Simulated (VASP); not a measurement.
# RbRhO3 (Pm-3m) in VASP: single point with PBEsol

Aim: the single point of RbRhO3 with PBEsol.

Everything below comes from runs of VASP 6.6.1. Logs are shortened: lines on timing, memory, paths and dates and some standing lists are left out, and cuts for length are marked.

## 1. The cell of the first run

Symmetry: Pm-3m, No. 221, cubic system. Conventional cell: a = 4.043 Å, b = 4.043 Å, c = 4.043 Å, α = 90.00°, β = 90.00°, γ = 90.00°. Rb (site symmetry m-3m) has 12 O at 2.86 Å and 8 Rh at 3.50 Å within 3.8 Å. Rh (site symmetry m-3m) has 6 O at 2.02 Å within 2.7 Å. Within 2.7 Å of O (site symmetry 4/mmm) lie 2 Rh at 2.02 Å.

## 2. Single point, PBEsol

INCAR

```
SYSTEM = RbRhO3
PREC = Accurate
ENCUT = 600
EDIFF = 1E-6
ISMEAR = -1
SIGMA = 0.3
LREAL = .False.
LASPH = .True.
NELM = 120
ALGO = Normal
ISIF = 2
LWAVE = .False.
LCHARG = .False.
GGA = PS
NBANDS = 29
GGA_COMPAT = .False.
```

KPOINTS

```
regular mesh
0
Gamma
  6 6 6
  0 0 0
```

POSCAR

```
RbRhO3
1.0
    4.0427080000      0.0000000000      0.0000000000
    0.0000000000      4.0427080000      0.0000000000
    0.0000000000      0.0000000000      4.0427080000
Rb Rh O
1 1 3
Direct
    0.0000000000      0.0000000000      0.0000000000
    0.5000000000      0.5000000000      0.5000000000
    0.5000000000      0.5000000000      0.0000000000
    0.5000000000      0.0000000000      0.5000000000
    0.0000000000      0.5000000000      0.5000000000
```

Potentials or basis: VASP PAW PBE potentials, release 64 (Rb_sv, Rh_pv, O).

The run is started by

```console
> cat potpaw_PBE.64/Rb_sv/POTCAR potpaw_PBE.64/Rh_pv/POTCAR potpaw_PBE.64/O/POTCAR > POTCAR
> mpirun -np 1 vasp_std > vasp.out
```

OUTCAR:

```text
SYSTEM = RbRhO3
   PREC = Accurate
   ENCUT = 600
   EDIFF = 1E-6
   ISMEAR = -1
   LREAL = .False.
   LASPH = .True.
   NELM = 120
   ISIF = 2
   GGA = PS

 ion  position               nearest neighbor table
   1  0.000  0.000  0.000-   3 2.86   4 2.86   5 2.86   4 2.86   5 2.86   3 2.86   5 2.86   5 2.86
                             3 2.86   4 2.86   4 2.86   3 2.86   2 3.50   2 3.50   2 3.50   2 3.50
   2  0.500  0.500  0.500-   3 2.02   4 2.02   5 2.02   3 2.02   4 2.02   5 2.02   1 3.50   1 3.50
                             1 3.50   1 3.50   1 3.50   1 3.50   1 3.50   1 3.50
   3  0.500  0.500  0.000-   2 2.02   2 2.02   1 2.86   1 2.86   1 2.86   1 2.86
   4  0.500  0.000  0.500-   2 2.02   2 2.02   1 2.86   1 2.86   1 2.86   1 2.86
   5  0.000  0.500  0.500-   2 2.02   2 2.02   1 2.86   1 2.86   1 2.86   1 2.86

  LATTYP: Found a simple cubic cell.
 ALAT       =     4.0427080000

  Lattice vectors:

 A1 = (   4.0427080000,   0.0000000000,   0.0000000000)
 A2 = (   0.0000000000,   4.0427080000,   0.0000000000)
 A3 = (   0.0000000000,   0.0000000000,   4.0427080000)

Analysis of symmetry for initial positions (statically):
=====================================================================
 Subroutine PRICEL returns:
 Original cell was already a primitive cell.

 Routine SETGRP: Setting up the symmetry group for a
 simple cubic supercell.

 Subroutine GETGRP returns: Found 48 space group operations
 (whereof 48 operations were pure point group operations)
 out of a pool of 48 trial point group operations.

The static configuration has the point symmetry O_h .

Analysis of symmetry for dynamics (positions and initial velocities):
=====================================================================
 Subroutine PRICEL returns:
 Original cell was already a primitive cell.

 Routine SETGRP: Setting up the symmetry group for a
 simple cubic supercell.

 Subroutine GETGRP returns: Found 48 space group operations
 (whereof 48 operations were pure point group operations)
 out of a pool of 48 trial point group operations.

The dynamic configuration has the point symmetry O_h .

 Subroutine INISYM returns: Found 48 space group operations
 (whereof 48 operations are pure point group operations),
 and found     1 'primitive' translations

----------------------------------------------------------------------------------------

                                     Primitive cell

  volume of cell :      66.0719

  direct lattice vectors                    reciprocal lattice vectors
     4.042708000  0.000000000  0.000000000     0.247358949  0.000000000  0.000000000
     0.000000000  4.042708000  0.000000000     0.000000000  0.247358949  0.000000000
     0.000000000  0.000000000  4.042708000     0.000000000  0.000000000  0.247358949

  length of vectors
     4.042708000  4.042708000  4.042708000     0.247358949  0.247358949  0.247358949

  position of ions in fractional coordinates (direct lattice)
     0.000000000  0.000000000  0.000000000
     0.500000000  0.500000000  0.500000000
     0.500000000  0.500000000  0.000000000
     0.500000000  0.000000000  0.500000000
     0.000000000  0.500000000  0.500000000

  ion indices of the primitive-cell ions
   primitive index   ion index
                 1           1
                 2           2
                 3           3
                 4           4
                 5           5

----------------------------------------------------------------------------------------

 KPOINTS: regular mesh

Automatic generation of k-mesh.
 Grid dimensions read from file:
 generate k-points for:    6    6    6

 Generating k-lattice:

  Cartesian coordinates                     Fractional coordinates (reciprocal lattice)
     0.041226491  0.000000000  0.000000000     0.166666667  0.000000000  0.000000000
     0.000000000  0.041226491  0.000000000     0.000000000  0.166666667  0.000000000
     0.000000000  0.000000000  0.041226491     0.000000000  0.000000000  0.166666667

  Length of vectors
     0.041226491  0.041226491  0.041226491

  Shift w.r.t. Gamma in fractional coordinates (k-lattice)
     0.000000000  0.000000000  0.000000000

 Subroutine IBZKPT returns following result:
 ===========================================

 Found     20 irreducible k-points:

 Following reciprocal coordinates:
            Coordinates               Weight
  0.000000  0.000000  0.000000      1.000000
  0.166667  0.000000  0.000000      6.000000
  0.333333  0.000000  0.000000      6.000000
  0.500000  0.000000  0.000000      3.000000
  0.166667  0.166667  0.000000     12.000000
  0.333333  0.166667  0.000000     24.000000
[... 12 lines left out ...]
  0.500000  0.500000  0.333333      6.000000
  0.500000  0.500000  0.500000      1.000000
   k-points           NKPTS =     20   k-points in BZ     NKDIM =     20   number of bands    NBANDS=     29
   number of dos      NEDOS =    301   number of ions     NIONS =      5
   total plane-waves  NPLWV =  32768
   dimension x,y,z NGX =    32 NGY =   32 NGZ =   32
   dimension x,y,z NGXF=    64 NGYF=   64 NGZF=   64
   ions per type =               1   1   3
   NGX,Y,Z   is equivalent  to a cutoff of  13.16, 13.16, 13.16 a.u.
   NGXF,Y,Z  is equivalent  to a cutoff of  26.32, 26.32, 26.32 a.u.
 SYSTEM =  RbRhO3
   PREC   = accura    normal or accurate (medium, high low for compatibility)
   ISTART =      0    job   : 0-new  1-cont  2-samecut
   ICHARG =      2    charge: 1-file 2-atom 10-const
   ISPIN  =      1    spin polarized calculation?
   LNONCOLLINEAR =      F non collinear calculations
   LSORBIT =      F    spin-orbit coupling
   LASPH  =      T    aspherical Exc in radial PAW
   ENCUT  =  600.0 eV  44.10 Ry    6.64 a.u.   8.07  8.07  8.07*2*pi/ulx,y,z
   NELM   =    120;   NELMIN=  2; NELMDL= -5     # of ELM steps
   EDIFF  = 0.1E-05   stopping-criterion for ELM
   LREAL  =      F    real-space projection
   EDIFFG = 0.1E-04   stopping-criterion for IOM
   NSW    =      0    number of steps for IOM
   IBRION =     -1    ionic relax: 0-MD 1-quasi-New 2-CG
   NFREE  =      0    steps in history (QN), initial steepest desc. (CG)
   ISIF   =      2    stress and relaxation
   ISYM   =      2    0-nonsym 1-usesym 2-fastsym
   POTIM  = 0.5000    time-step for ionic-motion
   TEBEG  =    0.0;   TEEND  =   0.0 temperature during run
   PSTRESS=    0.0 pullay stress
   NELECT =      42.0000    total number of electrons
   NUPDOWN=      -1.0000    fix difference up-down
   EMIN   =  10.00;   EMAX   =-10.00  energy-range for DOS
   EFERMI =   0.00;   METHOD = LEGACY
   ISMEAR =    -1;   SIGMA  =   0.30  broadening in eV -4-tet -1-fermi 0-gaus
   EFERMI_NEDOS =   21; number of points for ismear=-14 and -15
   IALGO  =     38    algorithm
   IMIX   =      4    mixing-type and parameters
     AMIX     =   0.40;   BMIX     =  1.00
     AMIX_MAG =   1.60;   BMIX_MAG =  1.00
  volume/ion in A,a.u.               =      13.21        89.18
  Fermi-wavevector in a.u.,A,eV,Ry     =   1.407620  2.660017 26.958518  1.981395
  Thomas-Fermi vector in A             =   2.529861
   LORBIT       =      0    0 simple, 1 ext, 2 COOP (PROOUT), +10 PAW based schemes
   GGA     = PS    functional components
   LHFCALC =     F    Hartree Fock is set to
   AEXX    =    0.0000 exact exchange contribution
   IVDW    =     0    specifies the selected vdW correction
   LEPSILON=     F    determine dielectric tensor
   LRPA    =     F    only Hartree local field effects (RPA)
 non-spin polarized calculation
  energy-cutoff  :      600.00
  volume of cell :       66.07
 maximum number of plane-waves:      2272
   NGX = 17   NGY = 17   NGZ = 17

 number of electron      42.0000012 magnetization

 Free energy of the ion-electron system (eV)
  ---------------------------------------------------
  ext. energy  EPLUGINS =         0.00000000
  ---------------------------------------------------
  free energy    TOTEN  =       -29.36390019 eV

  energy without entropy =      -28.13416925  energy(sigma->0) =      -28.74903472

 E-fermi :   2.9445     XC(G=0): -11.2080

 val. band max:        2.9363968144   @ k =   0.3333   0.1667   0.0000
 cond. band min:       2.9718658107   @ k =   0.3333   0.3333   0.1667
 fundamental gap:      0.0354689963
 Fermi energy:         2.9444925960

 k-point     1 :       0.0000    0.0000    0.0000
  band No.  band energies     occupation
      1     -44.8971      2.00000
      2     -44.8971      2.00000
      3     -44.8971      2.00000
      4     -21.1018      2.00000
      5     -14.9077      2.00000
      6     -14.2153      2.00000
[... 21 lines left out ...]
     28      13.7004      0.00000
     29      13.7004      0.00000

 k-point     2 :       0.1667    0.0000    0.0000
  band No.  band energies     occupation
      1     -44.8987      2.00000
      2     -44.8970      2.00000
      3     -44.8970      2.00000
      4     -21.0844      2.00000
      5     -14.8740      2.00000
      6     -14.2100      2.00000
[... 21 lines left out ...]
     28      13.6717      0.00000
     29      13.8327      0.00000

 k-point     3 :       0.3333    0.0000    0.0000
  band No.  band energies     occupation
      1     -44.9020      2.00000
      2     -44.8969      2.00000
      3     -44.8969      2.00000
      4     -21.0493      2.00000
      5     -14.8556      2.00000
      6     -14.1994      2.00000
[... 21 lines left out ...]
     28      13.6129      0.00000
     29      14.0406      0.00000

 k-point     4 :       0.5000    0.0000    0.0000
  band No.  band energies     occupation
      1     -44.9035      2.00000
      2     -44.8967      2.00000
      3     -44.8967      2.00000
      4     -21.0315      2.00000
      5     -14.8658      2.00000
      6     -14.1940      2.00000
[... 469 lines left out ...]
     28      14.2429      0.00000
     29      14.6976      0.00000

 k-point    19 :       0.5000    0.5000    0.3333
  band No.  band energies     occupation
      1     -44.9030      2.00000
      2     -44.9030      2.00000
      3     -44.9013      2.00000
      4     -20.9603      2.00000
      5     -14.0832      2.00000
      6     -13.9509      2.00000
[... 21 lines left out ...]
     28      14.4208      0.00000
     29      15.1607      0.00000

 k-point    20 :       0.5000    0.5000    0.5000
  band No.  band energies     occupation
      1     -44.9029      2.00000
      2     -44.9029      2.00000
      3     -44.9029      2.00000
      4     -20.9517      2.00000
      5     -13.9333      2.00000
      6     -13.9333      2.00000
[... 21 lines left out ...]
     28      14.5922      0.00000
     29      15.8801      0.00000

------------------------ aborting loop because EDIFF is reached ----------------------------------------

  FORCE on cell =-STRESS in cart. coord.  units (eV):
  Direction    XX          YY          ZZ          XY          YZ          ZX
  --------------------------------------------------------------------------------------
  -------------------------------------------------------------------------------------
  Total       -3.2216213     -3.2216213     -3.2216213      0.0000000      0.0000000      0.0000000
  in kB      -78.1210275    -78.1210275    -78.1210275      0.0000000      0.0000000      0.0000000
  external PRESSURE =     -78.1210275 kB  Pullay stress =       0.0000000 kB

 VOLUME and BASIS-vectors are now :
 -----------------------------------------------------------------------------
  energy-cutoff  :      600.00
  volume of cell :       66.07
      direct lattice vectors                 reciprocal lattice vectors
     4.042708000  0.000000000  0.000000000     0.247358949  0.000000000  0.000000000
     0.000000000  4.042708000  0.000000000     0.000000000  0.247358949  0.000000000
     0.000000000  0.000000000  4.042708000     0.000000000  0.000000000  0.247358949

 POSITION                                       TOTAL-FORCE (eV/Angst)
 -----------------------------------------------------------------------------------
      0.00000      0.00000      0.00000         0.000000      0.000000      0.000000
      2.02135      2.02135      2.02135         0.000000      0.000000      0.000000
      2.02135      2.02135      0.00000         0.000000      0.000000      0.000000
      2.02135      0.00000      2.02135         0.000000      0.000000      0.000000
      0.00000      2.02135      2.02135         0.000000      0.000000      0.000000
 -----------------------------------------------------------------------------------
    total drift:                                0.000000     -0.000000     -0.000000

  FREE ENERGIE OF THE ION-ELECTRON SYSTEM (eV)
  ---------------------------------------------------
  free  energy   TOTEN  =       -29.3639001930 eV

  energy  without entropy=      -28.1341692458  energy(sigma->0) =      -28.74903472
```

Wall time 31 s (1 thread of Intel Xeon 8481C, shared host); peak memory 0.2 GiB.

Results:

| Property | Result |
| --- | --- |
| Free energy | -29.3639 eV |
| Pressure | -7.8 GPa |
| Band gap on the k mesh | zero (bands 21 and 22 overlap by 1.76 eV) |

Caveat: the cell stands under tension; so wide a smearing shifts energies and pressures; the PAW data sets were made with another functional, which shifts forces and pressure a little.

The gap in the log of VASP goes by the Fermi energy; the results here count the filled bands.